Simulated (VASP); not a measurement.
The system is CuHg3.

```xyz
4
Lattice="2.9488 0.0000 0.0000 0.0000 4.6472 0.0000 0.0000 0.0000 4.9757" Properties=species:S:1:pos:R:3 pbc="T T T"
Hg    0.0000    0.0000    3.2339
Hg    0.0000    2.3236    1.6846
Hg    1.4744    2.3236    4.0992
Cu    1.4744    0.0000    0.9336
```

The cell comes from a database or a generator and needn't be the stable form of this composition.

The cell isn't the ideal one: Mg replaced by Hg, lengths x 0.971, strained and moved within the space group.

Base run:

| Quantity | Value |
| --- | --- |
| Program | VASP 6.6.1 |
| Functional | PBE |
| Potentials or basis | VASP PAW PBE potentials, release 64 (Hg, Cu) |
| Cutoff | 520 eV |
| k mesh | 6 × 4 × 4 |
| Occupations | gaussian, width 0.1 eV |
| Spin | no spin polarisation |

Its results: band gap on the k mesh none (metal or under the smearing width); pressure 21.8 GPa; largest force 2.117 eV/Å.

The run is repeated on the same cell with these changes: k mesh from 6 × 4 × 4 to 14 × 10 × 8; further incar settings from ALGO = Fast; EDIFF = 1e-07; NBANDS = 32 to ALGO = Fast; EDIFF = 1e-06; NBANDS = 32. What comes out?

Band gap on the k mesh none (metal or under the smearing width); pressure 22.5 GPa; largest force 2.033 eV/Å.

Caveats: so large a pressure means that the cell lies far from this level's equilibrium, or that cutoff or potentials fall short; forces of over 1 eV/Å show positions far from the minimum, so gaps and moduli don't describe the material at rest.

Not every run made on this cell is shown here.

Of two timed runs behind this (PBE single point; inputs of 4 atoms), the shorter needed 55 s of wall time and the longer 5.2 min, on one MPI rank of AMD EPYC 9R45 (Zen 5). Launch command: `mpirun -np 1 vasp_std > vasp.out`. The hosts were shared with other jobs, which can slow a run.
